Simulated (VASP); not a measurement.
# NaSi11N16 (a cell with a defect) in VASP: notebook

Runs on NaSi11N16 (a cell with a defect). Level: PBE. Tasks: single point.

Everything below comes from runs of VASP 6.6.1. Logs are shortened: lines on timing, memory, paths and dates and some standing lists are left out, and cuts for length are marked.

### Step 1. The cell of the first run

The cell holds a defect, 28 atoms: a = 7.663 Å, b = 7.663 Å, c = 5.852 Å, α = 90.00°, β = 90.00°, γ = 120.00°.

### Step 2. Single point, PBE

Input file INCAR:

```
ALGO = Normal ; EDIFF = 1E-6
ENCUT = 520 ; GGA = PE
GGA_COMPAT = False ; ISIF = 2
ISMEAR = -1 ; LASPH = True
LCHARG = False ; LREAL = False
LWAVE = False ; NBANDS = 86
NELECT = 134.0 ; NELM = 120
PREC = Accurate ; SIGMA = 0.01
```

Input file KPOINTS:

```
k-points
0
Gamma
  1 1 1
```

Input file POSCAR:

```
NaSi11N16
1.0
    7.6633883346      0.0000000000      0.0000000000
   -3.8316941673      6.6366889768      0.0000000000
    0.0000000000      0.0000000000      5.8522779955
Si N Na
11 16 1
Direct
    0.2290171433      0.8221115362      0.3733214378
    0.3900969137      0.2284042891      0.1245442162
    0.8172681329      0.5866237610      0.1249475864
    0.1713202845      0.3985049266      0.3661402000
    0.5859377284      0.7615571874      0.3734254839
    0.7572669244      0.1726627112      0.1241128655
    0.2294950174      0.8229508480      0.8721901685
    0.8347717832      0.5976977959      0.6258082395
    0.1731565664      0.4008328757      0.8791508910
    0.5849613191      0.7593810450      0.8737104862
    0.7805134917      0.1770338374      0.6259276027
    0.3285671712      0.6607255246      0.3639251349
    0.6542175263      0.3278710302      0.1298226581
    0.9657820821      0.6772614511      0.3652822024
    0.3063395568      0.9664190302      0.1227978130
    0.6674208404      0.6991981735      0.1243249658
    0.3074541081      0.2927694817      0.3471769789
    0.0132974076      0.3415812003      0.1215031644
    0.7012491740      0.0252833627      0.3741830807
    0.3287197860      0.6623661496      0.8780837274
    0.7216508673      0.3530275944      0.6348840629
    0.9667263191      0.6814885571      0.8851905070
    0.2833663705      0.9324140197      0.6226267192
    0.6688654684      0.6980256419      0.6229755935
    0.3229025297      0.3104344829      0.9030340153
    0.0408021798      0.3194048471      0.6234089989
    0.7007023550      0.0235198958      0.8750443119
    0.4220649427      0.2377154033      0.6240520143
```

Potentials or basis: VASP PAW PBE potentials, release 64 (Si, N, Na_pv).

Started as:

```
$ cat potpaw_PBE.64/Si/POTCAR potpaw_PBE.64/N/POTCAR potpaw_PBE.64/Na_pv/POTCAR > POTCAR
$ mpirun -np 1 vasp_gam > vasp.out
```

OUTCAR:

```text
EDIFF = 1E-6
   ENCUT = 520
   GGA = PE
   ISIF = 2
   ISMEAR = -1
   LASPH = True
   LREAL = False
   NELECT = 134.0
   NELM = 120
   PREC = Accurate

 ion  position               nearest neighbor table
   1  0.229  0.822  0.373-  23 1.63  12 1.75  14 1.75  15 1.75   7 2.92   7 2.93   5 2.99   8 3.01
                             4 3.05   2 3.08   3 3.10
   2  0.390  0.228  0.125-  17 1.63  25 1.63  13 1.77  15 1.78  28 2.93  28 2.94   4 2.95   9 2.96
                             3 3.04   6 3.05   1 3.08   7 3.09
   3  0.817  0.587  0.125-  14 1.72  22 1.73  13 1.74  16 1.75   8 2.92   8 2.93   6 2.97   2 3.04
                             5 3.07  10 3.07   1 3.10   7 3.12
   4  0.171  0.399  0.366-  17 1.61  26 1.74  12 1.75  18 1.78   9 2.85   2 2.95   5 3.00   9 3.00
                            11 3.01   1 3.05   6 3.09
   5  0.586  0.762  0.373-  12 1.72  16 1.74  19 1.75  24 1.76  10 2.92  10 2.93   1 2.99   4 3.00
                             3 3.07   6 3.11   8 3.13  11 3.13
   6  0.757  0.173  0.124-  13 1.73  18 1.73  19 1.77  27 1.77  11 2.92  11 2.94   3 2.97   2 3.05
                             4 3.09   5 3.11   9 3.11  10 3.12
   7  0.229  0.823  0.872-  23 1.63  20 1.74  22 1.75  15 1.75   1 2.92   1 2.93  10 3.00   8 3.00
                             9 3.04   2 3.09   3 3.12
   8  0.835  0.598  0.626-  21 1.63  22 1.76  14 1.76  24 1.78   3 2.92   3 2.93   7 3.00   1 3.01
                            11 3.04  10 3.11   5 3.13
   9  0.173  0.401  0.879-  25 1.62  26 1.74  20 1.75  18 1.78   4 2.85   2 2.96  10 2.97   4 3.00
[... 6 lines left out ...]
  13  0.654  0.328  0.130-   6 1.73   3 1.74   2 1.77
  14  0.966  0.677  0.365-   3 1.72   1 1.75   8 1.76
  15  0.306  0.966  0.123-   7 1.75   1 1.75   2 1.78
  16  0.667  0.699  0.124-   5 1.74   3 1.75  10 1.75
  17  0.307  0.293  0.347-   4 1.61   2 1.63  28 1.99
[... 8 lines left out ...]
  26  0.041  0.319  0.623-  11 1.73   9 1.74   4 1.74
  27  0.701  0.024  0.875-  10 1.76   6 1.77  11 1.78
  28  0.422  0.238  0.624-  17 1.99  25 1.99  21 2.01  23 2.03   2 2.93   2 2.94

  LATTYP: Found a hexagonal cell.
 ALAT       =     7.6633883346
 C/A-ratio  =     0.7636671587

  Lattice vectors:

 A1 = (   7.6633883346,   0.0000000000,   0.0000000000)
 A2 = (  -3.8316941673,   6.6366889768,   0.0000000000)
 A3 = (   0.0000000000,   0.0000000000,   5.8522779955)

Analysis of symmetry for initial positions (statically):
=====================================================================
 Subroutine PRICEL returns:
 Original cell was already a primitive cell.

 Routine SETGRP: Setting up the symmetry group for a
 hexagonal supercell.

 Subroutine GETGRP returns: Found  1 space group operations
[... 152 lines left out ...]
   ISYM   =      2    0-nonsym 1-usesym 2-fastsym
   POTIM  = 0.5000    time-step for ionic-motion
   TEBEG  =    0.0;   TEEND  =   0.0 temperature during run
   PSTRESS=    0.0 pullay stress
   NELECT =     134.0000    total number of electrons
   NUPDOWN=      -1.0000    fix difference up-down
   EMIN   =  10.00;   EMAX   =-10.00  energy-range for DOS
   EFERMI =   0.00;   METHOD = LEGACY
   ISMEAR =    -1;   SIGMA  =   0.01  broadening in eV -4-tet -1-fermi 0-gaus
   EFERMI_NEDOS =   21; number of points for ismear=-14 and -15
   IALGO  =     38    algorithm
   IMIX   =      4    mixing-type and parameters
     AMIX     =   0.40;   BMIX     =  1.00
     AMIX_MAG =   1.60;   BMIX_MAG =  1.00
  volume/ion in A,a.u.               =      10.63        71.74
  Fermi-wavevector in a.u.,A,eV,Ry     =   1.254712  2.371062 21.419678  1.574302
  Thomas-Fermi vector in A             =   2.388504
   LORBIT       =      0    0 simple, 1 ext, 2 COOP (PROOUT), +10 PAW based schemes
   GGA     = PE    functional components
   LHFCALC =     F    Hartree Fock is set to
   AEXX    =    0.0000 exact exchange contribution
   IVDW    =     0    specifies the selected vdW correction
   LEPSILON=     F    determine dielectric tensor
   LRPA    =     F    only Hartree local field effects (RPA)
 non-spin polarized calculation
  energy-cutoff  :      520.00
  volume of cell :      297.64
 maximum number of plane-waves:      3980
 NGX is ok and might be reduce to    60
   NGX = 29   NGY = 29   NGZ = 21

 number of electron     134.0000001 magnetization

 Free energy of the ion-electron system (eV)
  ---------------------------------------------------
  ext. energy  EPLUGINS =         0.00000000
  ---------------------------------------------------
  free energy    TOTEN  =      -192.63671631 eV

  energy without entropy =     -192.63671631  energy(sigma->0) =     -192.63671631

 E-fermi :   7.1959     XC(G=0): -10.7476

 val. band max:        6.8759379208   @ k =   0.0000   0.0000   0.0000
 cond. band min:      10.1103791774   @ k =   0.0000   0.0000   0.0000
 fundamental gap:      3.2344412566
 Fermi energy:         7.1958850179

 k-point     1 :       0.0000    0.0000    0.0000
  band No.  band energies     occupation
      1     -14.1461      2.00000
      2     -14.1417      2.00000
      3     -14.1184      2.00000
      4     -12.0192      2.00000
      5     -10.6782      2.00000
      6     -10.4276      2.00000
[... 71 lines left out ...]
     78      12.9363      0.00000
     79      12.9761      0.00000
 [bands above 79 left out]

------------------------ aborting loop because EDIFF is reached ----------------------------------------

  FORCE on cell =-STRESS in cart. coord.  units (eV):
  Direction    XX          YY          ZZ          XY          YZ          ZX
  --------------------------------------------------------------------------------------
  -------------------------------------------------------------------------------------
  Total       49.1509772     38.0315639     66.3663555     -2.7591421      0.3219824      0.2103202
  in kB      264.5729819    204.7187026    357.2410069    -14.8520843      1.7331874      1.1321247
  external PRESSURE =     275.5108971 kB  Pullay stress =       0.0000000 kB

 VOLUME and BASIS-vectors are now :
 -----------------------------------------------------------------------------
  energy-cutoff  :      520.00
  volume of cell :      297.64
      direct lattice vectors                 reciprocal lattice vectors
     7.663388335  0.000000000  0.000000000     0.130490581  0.075338772  0.000000000
    -3.831694167  6.636688977  0.000000000     0.000000000  0.150677545  0.000000000
     0.000000000  0.000000000  5.852277995     0.000000000  0.000000000  0.170873633

 POSITION                                       TOTAL-FORCE (eV/Angst)
 -----------------------------------------------------------------------------------
     -1.39503      5.45610      2.18478        -0.085585      0.315286      0.194191
      2.11429      1.51585      0.72887         0.021000      0.056823     -0.020175
      4.01528      3.89324      0.73123         0.094740      0.296501     -0.002016
     -0.21406      2.64475      2.14275        -0.297543     -0.153342     -0.015846
      1.57221      5.05422      2.18539         0.396536     -0.141468     -0.122352
      5.14164      1.14591      0.72634         0.280390     -0.222874     -0.028179
[... 20 lines left out ...]
      5.27963      0.15609      5.12100         0.080429      0.496617     -0.041753
      2.32359      1.57764      3.65213        -0.226072      0.094757     -0.003924
 -----------------------------------------------------------------------------------
    total drift:                                0.000189     -0.000064     -0.000235

  FREE ENERGIE OF THE ION-ELECTRON SYSTEM (eV)
  ---------------------------------------------------
  free  energy   TOTEN  =      -192.6367163100 eV

  energy  without entropy=     -192.6367163100  energy(sigma->0) =     -192.63671631
```

stdout:

```text
POSCAR found type information on POSCAR SiN Na
 POSCAR found :  3 types and      28 ions
 scaLAPACK will be used
 -----------------------------------------------------------------------------
|                                                                             |
|                                                                             |
|     You have a (more or less) 'large supercell' and for larger cells it     |
|     might be more efficient to use real-space projection operators.         |
|     Therefore, try LREAL= Auto in the INCAR file.                           |
|     Mind: For very accurate calculation, you might also keep the            |
|     reciprocal projection scheme (i.e. LREAL=.FALSE.).                      |
|                                                                             |
 -----------------------------------------------------------------------------

 LDA part: xc-table for (Slater+PW92), standard interpolation
 POSCAR, INCAR and KPOINTS ok, starting setup
 FFT: planning ... GRIDC
 FFT: planning ... GRID_SOFT
 FFT: planning ... GRID
 WAVECAR not read
 entering main loop
 the old and the new charge density differ
 old charge density:   131.00000 new  134.00000
    0.439E+01
```

Wall time 1.9 min (1 thread of Intel Xeon 8259CL, shared host); peak memory 0.4 GiB.

Results:

```yaml
Free_energy: -192.6367 eV
Largest_force: 1.264 eV/Å
```

Forces in eV/Å, atoms in the order of the input:
```
Si  -0.086  0.315  0.194
Si   0.021  0.057 -0.020
Si   0.095  0.297 -0.002
Si  -0.298 -0.153 -0.016
Si   0.397 -0.141 -0.122
Si   0.280 -0.223 -0.028
Si  -0.075  0.334 -0.133
Si   0.237  0.271 -0.006
Si  -0.316 -0.111  0.011
Si   0.385 -0.115  0.144
Si   0.094 -0.260 -0.002
N   -0.039  0.025  0.165
N   -0.484 -0.175 -0.034
N   -0.339 -0.124  0.381
N    0.187 -0.515 -0.035
N   -0.474  0.338  0.035
N    0.008 -0.195 -0.046
N   -0.021  0.201  0.039
N    0.037  0.549  0.075
N   -0.104  0.035 -0.025
N    0.575  0.125 -0.110
N   -0.405 -0.141 -0.418
N   -0.041 -1.263 -0.011
N   -0.420  0.310  0.012
N    0.098 -0.055 -0.025
N    0.836  0.024  0.024
N    0.080  0.497 -0.042
Na  -0.226  0.095 -0.004
```

Caveat: the k points lie up to 1.07 Å⁻¹ apart; the cell carries a net charge on a neutralising background, which shifts energy and pressure; the cell is charged against a uniform background, so pressure and absolute levels hang on convention.

(Continued in part 2 of 3.)
